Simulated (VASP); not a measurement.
Wanted: the native input for a VASP 6.6.1 run.

| Property | Result |
| --- | --- |
| Task | md scan |
| Functional | PBE |
| Potentials or basis | VASP PAW PBE potentials, release 64 (Ti) |
| Cutoff | 200 eV |
| k mesh | 13 × 13 × 10 |
| Occupations | methfessel-paxton, width 0.15 eV |
| Spin | no spin polarisation |
| Mode name | transverse mode at X |
| Step ang | 0.04 |
| Start ang | -0.16 |
| Mode mass amu | 23.9335 |
| Ladder | scan |
| Ladder role | point |
| Ladder axis | EDIFF |
| Ladder value | 0.0001 |
| Further INCAR settings | ALGO = Normal; EDIFF = 0.0001; ISYM = 0; IBRION = 0; POTIM = 1; NSW = 9 |

The structure of Ti lies in POSCAR:

```
Ti
1.0
    2.0300000000      2.0300000000      0.0000000000
   -2.0300000000      2.0300000000      0.0000000000
    0.0000000000      0.0000000000      4.0600000000
Ti
2
Direct
   -0.0197044335      0.0197044335      0.0000000000
    0.5197044335      0.4802955665      0.5000000000

    0.0200000000   0.0000000000   0.0000000000
   -0.0200000000   0.0000000000   0.0000000000
```

This isn't the form of Ti at room conditions, which is hcp.

These files were run (other wordings do the same):

INCAR

```
ALGO = Normal
EDIFF = 1E-4
ENCUT = 200
GGA = PE
IBRION = 0
ISMEAR = 1
ISYM = 0
KPAR = 2
LASPH = T
LCHARG = F
LREAL = F
LWAVE = F
NELMIN = 4
NSW = 9
POTIM = 1
PREC = Accurate
SIGMA = 0.15
SMASS = -2
```

KPOINTS

```
Automatic mesh
0
Gamma
  13 13 10
  0 0 0
```

Potentials or basis: VASP PAW PBE potentials, release 64 (Ti).

Command:

```console
$ cat potpaw_PBE.64/Ti/POTCAR > POTCAR
$ mpirun -np 2 vasp_std > vasp.out
```

It took 61 s on 2 MPI ranks on Intel(R) Xeon(R) Platinum 8259CL CPU @ 2.50GHz (Skylake/Cascade Lake), on a shared host, peak memory 0.21 GiB a rank.
